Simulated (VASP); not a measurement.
# Lu3GaC (Pm-3m) in VASP: further runs

Runs on Lu3GaC. Level: PBEsol. Tasks: single point.

Program: VASP 6.6.1. These are calculated values, not measurements. Logs are shortened: lines on timing, memory, paths and dates and some standing lists are left out, and cuts for length are marked.

### 1 The cell of the first run

Symmetry: Pm-3m, No. 221, cubic system. The conventional cell has a = 4.686 Å, b = 4.686 Å, c = 4.686 Å, α = 90.00°, β = 90.00°, γ = 90.00°. Within 3.1 Å of Lu (site symmetry 4/mmm) lie 2 C at 2.34 Å. Within 4.4 Å of Ga (site symmetry m-3m) lie 12 Lu at 3.31 Å and 8 C at 4.06 Å. Within 3.1 Å of C (site symmetry m-3m) lie 6 Lu at 2.34 Å.

### 2 Single point, PBEsol

File INCAR:

```
ALGO = Normal ; EDIFF = 1E-6
ENCUT = 520 ; GGA = PS
ISIF = 2 ; ISMEAR = 1
LASPH = True ; LCHARG = False
LREAL = False ; LWAVE = False
NBANDS = 54 ; NELM = 100
PREC = Accurate ; SIGMA = 0.15
```

File KPOINTS:

```
k-points
0
Gamma
  4 4 4
```

File POSCAR:

```
Lu3GaC
1.0
    4.6857450000      0.0000000000      0.0000000000
    0.0000000000      4.6857450000      0.0000000000
    0.0000000000      0.0000000000      4.6857450000
Lu Ga C
3 1 1
Direct
    0.5000000000      0.0000000000      0.0000000000
    0.0000000000      0.5000000000      0.0000000000
    0.0000000000      0.0000000000      0.5000000000
    0.5000000000      0.5000000000      0.5000000000
    0.0000000000      0.0000000000      0.0000000000
```

Potentials or basis: VASP PAW PBE potentials, release 64 (Lu, Ga_d, C).

Launch:

```bash
$ cat potpaw_PBE.64/Lu/POTCAR potpaw_PBE.64/Ga_d/POTCAR potpaw_PBE.64/C/POTCAR > POTCAR
$ mpirun -np 1 vasp_std > vasp.out
```

OUTCAR:

```text
EDIFF = 1E-6
   ENCUT = 520
   GGA = PS
   ISIF = 2
   ISMEAR = 1
   LASPH = True
   LREAL = False
   NELM = 100
   PREC = Accurate

 ion  position               nearest neighbor table
   1  0.500  0.000  0.000-   5 2.34   5 2.34   4 3.31   2 3.31   3 3.31   4 3.31   2 3.31   4 3.31
                             4 3.31   2 3.31   3 3.31   3 3.31   3 3.31   2 3.31
   2  0.000  0.500  0.000-   5 2.34   5 2.34   4 3.31   1 3.31   3 3.31   4 3.31   1 3.31   3 3.31
                             3 3.31   3 3.31   1 3.31   4 3.31   4 3.31   1 3.31
   3  0.000  0.000  0.500-   5 2.34   5 2.34   4 3.31   1 3.31   1 3.31   2 3.31   2 3.31   2 3.31
                             4 3.31   2 3.31   1 3.31   4 3.31   1 3.31   4 3.31
   4  0.500  0.500  0.500-   1 3.31   2 3.31   3 3.31   1 3.31   2 3.31   1 3.31   3 3.31   1 3.31
                             2 3.31   3 3.31   2 3.31   3 3.31
   5  0.000  0.000  0.000-   1 2.34   2 2.34   3 2.34   3 2.34   2 2.34   1 2.34

  LATTYP: Found a simple cubic cell.
 ALAT       =     4.6857450000

  Lattice vectors:

 A1 = (   4.6857450000,   0.0000000000,   0.0000000000)
 A2 = (   0.0000000000,   4.6857450000,   0.0000000000)
 A3 = (   0.0000000000,   0.0000000000,   4.6857450000)

Analysis of symmetry for initial positions (statically):
=====================================================================
 Subroutine PRICEL returns:
 Original cell was already a primitive cell.

 Routine SETGRP: Setting up the symmetry group for a
 simple cubic supercell.

 Subroutine GETGRP returns: Found 48 space group operations
 (whereof 48 operations were pure point group operations)
 out of a pool of 48 trial point group operations.

The static configuration has the point symmetry O_h .

Analysis of symmetry for dynamics (positions and initial velocities):
=====================================================================
 Subroutine PRICEL returns:
 Original cell was already a primitive cell.

 Routine SETGRP: Setting up the symmetry group for a
 simple cubic supercell.

 Subroutine GETGRP returns: Found 48 space group operations
 (whereof 48 operations were pure point group operations)
 out of a pool of 48 trial point group operations.

The dynamic configuration has the point symmetry O_h .

 Subroutine INISYM returns: Found 48 space group operations
 (whereof 48 operations are pure point group operations),
 and found     1 'primitive' translations

----------------------------------------------------------------------------------------

                                     Primitive cell

  volume of cell :     102.8812

  direct lattice vectors                    reciprocal lattice vectors
     4.685745000  0.000000000  0.000000000     0.213413235  0.000000000  0.000000000
     0.000000000  4.685745000  0.000000000     0.000000000  0.213413235  0.000000000
     0.000000000  0.000000000  4.685745000     0.000000000  0.000000000  0.213413235

  length of vectors
     4.685745000  4.685745000  4.685745000     0.213413235  0.213413235  0.213413235

  position of ions in fractional coordinates (direct lattice)
     0.500000000  0.000000000  0.000000000
     0.000000000  0.500000000  0.000000000
     0.000000000  0.000000000  0.500000000
     0.500000000  0.500000000  0.500000000
     0.000000000  0.000000000  0.000000000

  ion indices of the primitive-cell ions
   primitive index   ion index
                 1           1
                 2           2
                 3           3
                 4           4
                 5           5

----------------------------------------------------------------------------------------

 KPOINTS: k-points

Automatic generation of k-mesh.
 Grid dimensions read from file:
 generate k-points for:    4    4    4

 Generating k-lattice:

  Cartesian coordinates                     Fractional coordinates (reciprocal lattice)
     0.053353309  0.000000000  0.000000000     0.250000000  0.000000000  0.000000000
     0.000000000  0.053353309  0.000000000     0.000000000  0.250000000  0.000000000
     0.000000000  0.000000000  0.053353309     0.000000000  0.000000000  0.250000000

  Length of vectors
     0.053353309  0.053353309  0.053353309

  Shift w.r.t. Gamma in fractional coordinates (k-lattice)
     0.000000000  0.000000000  0.000000000

 Subroutine IBZKPT returns following result:
 ===========================================

 Found     10 irreducible k-points:

 Following reciprocal coordinates:
            Coordinates               Weight
  0.000000  0.000000  0.000000      1.000000
  0.250000  0.000000  0.000000      6.000000
  0.500000  0.000000  0.000000      3.000000
  0.250000  0.250000  0.000000     12.000000
  0.500000  0.250000  0.000000     12.000000
  0.500000  0.500000  0.000000      3.000000
  0.250000  0.250000  0.250000      8.000000
  0.500000  0.250000  0.250000     12.000000
  0.500000  0.500000  0.250000      6.000000
  0.500000  0.500000  0.500000      1.000000
   k-points           NKPTS =     10   k-points in BZ     NKDIM =     10   number of bands    NBANDS=     54
   number of dos      NEDOS =    301   number of ions     NIONS =      5
   total plane-waves  NPLWV =  46656
   dimension x,y,z NGX =    36 NGY =   36 NGZ =   36
   dimension x,y,z NGXF=    72 NGYF=   72 NGZF=   72
   ions per type =               3   1   1
   NGX,Y,Z   is equivalent  to a cutoff of  12.77, 12.77, 12.77 a.u.
   NGXF,Y,Z  is equivalent  to a cutoff of  25.54, 25.54, 25.54 a.u.
 SYSTEM =  unknown system
   PREC   = accura    normal or accurate (medium, high low for compatibility)
   ISTART =      0    job   : 0-new  1-cont  2-samecut
   ICHARG =      2    charge: 1-file 2-atom 10-const
   ISPIN  =      1    spin polarized calculation?
   LNONCOLLINEAR =      F non collinear calculations
   LSORBIT =      F    spin-orbit coupling
   LASPH  =      T    aspherical Exc in radial PAW
   ENCUT  =  520.0 eV  38.22 Ry    6.18 a.u.   8.71  8.71  8.71*2*pi/ulx,y,z
   NELM   =    100;   NELMIN=  2; NELMDL= -5     # of ELM steps
   EDIFF  = 0.1E-05   stopping-criterion for ELM
   LREAL  =      F    real-space projection
   EDIFFG = 0.1E-04   stopping-criterion for IOM
   NSW    =      0    number of steps for IOM
   IBRION =     -1    ionic relax: 0-MD 1-quasi-New 2-CG
   NFREE  =      0    steps in history (QN), initial steepest desc. (CG)
   ISIF   =      2    stress and relaxation
   ISYM   =      2    0-nonsym 1-usesym 2-fastsym
   POTIM  = 0.5000    time-step for ionic-motion
   TEBEG  =    0.0;   TEEND  =   0.0 temperature during run
   PSTRESS=    0.0 pullay stress
   NELECT =      92.0000    total number of electrons
   NUPDOWN=      -1.0000    fix difference up-down
   EMIN   =  10.00;   EMAX   =-10.00  energy-range for DOS
   EFERMI =   0.00;   METHOD = LEGACY
   ISMEAR =     1;   SIGMA  =   0.15  broadening in eV -4-tet -1-fermi 0-gaus
   EFERMI_NEDOS =   21; number of points for ismear=-14 and -15
   IALGO  =     38    algorithm
   IMIX   =      4    mixing-type and parameters
     AMIX     =   0.40;   BMIX     =  1.00
     AMIX_MAG =   1.60;   BMIX_MAG =  1.00
  volume/ion in A,a.u.               =      20.58       138.86
  Fermi-wavevector in a.u.,A,eV,Ry     =   1.577219  2.980513 33.846141  2.487621
  Thomas-Fermi vector in A             =   2.677935
   LORBIT       =      0    0 simple, 1 ext, 2 COOP (PROOUT), +10 PAW based schemes
   GGA     = PS    functional components
   LHFCALC =     F    Hartree Fock is set to
   AEXX    =    0.0000 exact exchange contribution
   IVDW    =     0    specifies the selected vdW correction
   LEPSILON=     F    determine dielectric tensor
   LRPA    =     F    only Hartree local field effects (RPA)
 non-spin polarized calculation
 Methfessel and Paxton  Order N= 1 SIGMA  =   0.15
  energy-cutoff  :      520.00
  volume of cell :      102.88
 maximum number of plane-waves:      2800
 NGX is ok and might be reduce to    36
   NGX = 17   NGY = 17   NGZ = 17

 number of electron      91.9999957 magnetization

 Free energy of the ion-electron system (eV)
  ---------------------------------------------------
  ext. energy  EPLUGINS =         0.00000000
  ---------------------------------------------------
  free energy    TOTEN  =       -30.48233266 eV

  energy without entropy =      -30.48203877  energy(sigma->0) =      -30.48223470

 E-fermi :   2.7564     XC(G=0): -11.3696

 val. band max:        2.6553618112   @ k =   0.2500   0.0000   0.0000
 cond. band min:       2.8082006036   @ k =   0.2500   0.0000   0.0000
 fundamental gap:      0.1528387924
 Fermi energy:         2.7564082794

 k-point     1 :       0.0000    0.0000    0.0000
  band No.  band energies     occupation
      1     -52.7435      2.00000
      2     -52.6892      2.00000
      3     -52.6892      2.00000
      4     -23.7007      2.00000
      5     -23.7007      2.00000
      6     -23.7007      2.00000
[... 46 lines left out ...]
     53       6.9799      0.00000
     54       6.9799      0.00000

 k-point     2 :       0.2500    0.0000    0.0000
  band No.  band energies     occupation
      1     -52.7365      2.00000
      2     -52.6961      2.00000
      3     -52.6891      2.00000
      4     -23.6594      2.00000
      5     -23.6594      2.00000
      6     -23.6404      2.00000
[... 46 lines left out ...]
     53       7.0299      0.00000
     54       7.7540      0.00000

 k-point     3 :       0.5000    0.0000    0.0000
  band No.  band energies     occupation
      1     -52.7253      2.00000
      2     -52.7073      2.00000
      3     -52.6891      2.00000
      4     -23.6011      2.00000
      5     -23.6011      2.00000
      6     -23.5342      2.00000
[... 46 lines left out ...]
     53       6.6200      0.00000
     54       6.6200      0.00000
[... 286 lines left out ...]
 k-point     9 :       0.5000    0.5000    0.2500
  band No.  band energies     occupation
      1     -52.7071      2.00000
      2     -52.7071      2.00000
      3     -52.7071      2.00000
      4     -23.7930      2.00000
      5     -23.6974      2.00000
      6     -23.6330      2.00000
[... 46 lines left out ...]
     53       7.1817      0.00000
     54       7.6376      0.00000

 k-point    10 :       0.5000    0.5000    0.5000
  band No.  band energies     occupation
      1     -52.7071      2.00000
      2     -52.7071      2.00000
      3     -52.7071      2.00000
      4     -23.8932      2.00000
      5     -23.6963      2.00000
      6     -23.6963      2.00000
[... 46 lines left out ...]
     53       7.3300      0.00000
     54       7.7929      0.00000

------------------------ aborting loop because EDIFF is reached ----------------------------------------

  FORCE on cell =-STRESS in cart. coord.  units (eV):
  Direction    XX          YY          ZZ          XY          YZ          ZX
  --------------------------------------------------------------------------------------
  -------------------------------------------------------------------------------------
  Total       -0.8817032     -0.8817032     -0.8817032      0.0000000      0.0000000      0.0000000
  in kB      -13.7308388    -13.7308388    -13.7308388      0.0000000      0.0000000      0.0000000
  external PRESSURE =     -13.7308388 kB  Pullay stress =       0.0000000 kB

 VOLUME and BASIS-vectors are now :
 -----------------------------------------------------------------------------
  energy-cutoff  :      520.00
  volume of cell :      102.88
      direct lattice vectors                 reciprocal lattice vectors
     4.685745000  0.000000000  0.000000000     0.213413235  0.000000000  0.000000000
     0.000000000  4.685745000  0.000000000     0.000000000  0.213413235  0.000000000
     0.000000000  0.000000000  4.685745000     0.000000000  0.000000000  0.213413235

 POSITION                                       TOTAL-FORCE (eV/Angst)
 -----------------------------------------------------------------------------------
      2.34287      0.00000      0.00000         0.000000      0.000000      0.000000
      0.00000      2.34287      0.00000         0.000000      0.000000      0.000000
      0.00000      0.00000      2.34287         0.000000      0.000000      0.000000
      2.34287      2.34287      2.34287         0.000000      0.000000      0.000000
      0.00000      0.00000      0.00000         0.000000      0.000000      0.000000
 -----------------------------------------------------------------------------------
    total drift:                                0.000000      0.000000     -0.000000

  FREE ENERGIE OF THE ION-ELECTRON SYSTEM (eV)
  ---------------------------------------------------
  free  energy   TOTEN  =       -30.4823326611 eV

  energy  without entropy=      -30.4820387656  energy(sigma->0) =      -30.48223470
```

Run time: 45 s. Hardware: 1 thread of Intel Xeon 6975P-C, shared host; peak memory 0.24 GiB.

What came out:

```yaml
Free_energy: -30.4823 eV
Pressure: -1.4 GPa
Band_gap_on_the_k_mesh: zero (band 46 reaches 2.88 eV, above the bottom of band 47 at 2.81 eV)
```

Caveat: the PAW data sets were made with another functional, which shifts forces and pressure a little; spin-orbit coupling is left out, which moves the levels of the heavy elements.

### 3 Single point, PBEsol

File INCAR:

```
SYSTEM = Lu3GaC
PREC = Accurate
ENCUT = 520
EDIFF = 1E-6
ISMEAR = 1
SIGMA = 0.15
LREAL = .False.
LASPH = .True.
NELM = 60
ALGO = Normal
ISIF = 2
LWAVE = .False.
LCHARG = .False.
GGA = PS
NBANDS = 54
```

File KPOINTS:

```
regular mesh
0
Gamma
  4 4 4
  0 0 0
```

POSCAR is that of step 2.

Potentials or basis: VASP PAW PBE potentials, release 64 (Lu, Ga_d, C).

Launch:

```bash
$ cat potpaw_PBE.64/Lu/POTCAR potpaw_PBE.64/Ga_d/POTCAR potpaw_PBE.64/C/POTCAR > POTCAR
$ mpirun -np 1 vasp_std > vasp.out
```

Wall time 56 s (1 thread of Intel Xeon 6975P-C, shared host); peak memory 0.24 GiB.

The run converged. Its results:

- Free energy: -30.4823 eV
- Pressure: -1.4 GPa
- Band gap on the k mesh: zero (band 46 reaches 2.88 eV, above the bottom of band 47 at 2.81 eV)

Levels at points of the mesh, in eV from the Fermi level:
```csv
k point,band 42,band 43,band 44,band 45,band 46,band 47,band 48,band 49,band 50,band 51
"(0.00, 0.00, 0.00)",-0.57,-0.39,-0.39,-0.39,0.12,0.12,0.12,2.20,2.20,2.20
"(0.50, 0.00, 0.00)",-2.31,-0.92,-0.92,-0.32,-0.32,0.63,1.10,2.53,3.04,3.10
"(0.50, 0.50, 0.00)",-3.71,-1.57,-1.14,-1.14,-0.49,1.74,2.07,2.07,2.44,2.44
"(0.50, 0.50, 0.50)",-4.03,-4.02,-0.43,-0.43,-0.43,1.61,1.61,1.61,2.64,2.64
```

Caveat: the PAW data sets were made with another functional, which shifts forces and pressure a little; spin-orbit coupling is left out, which moves the levels of the heavy elements.
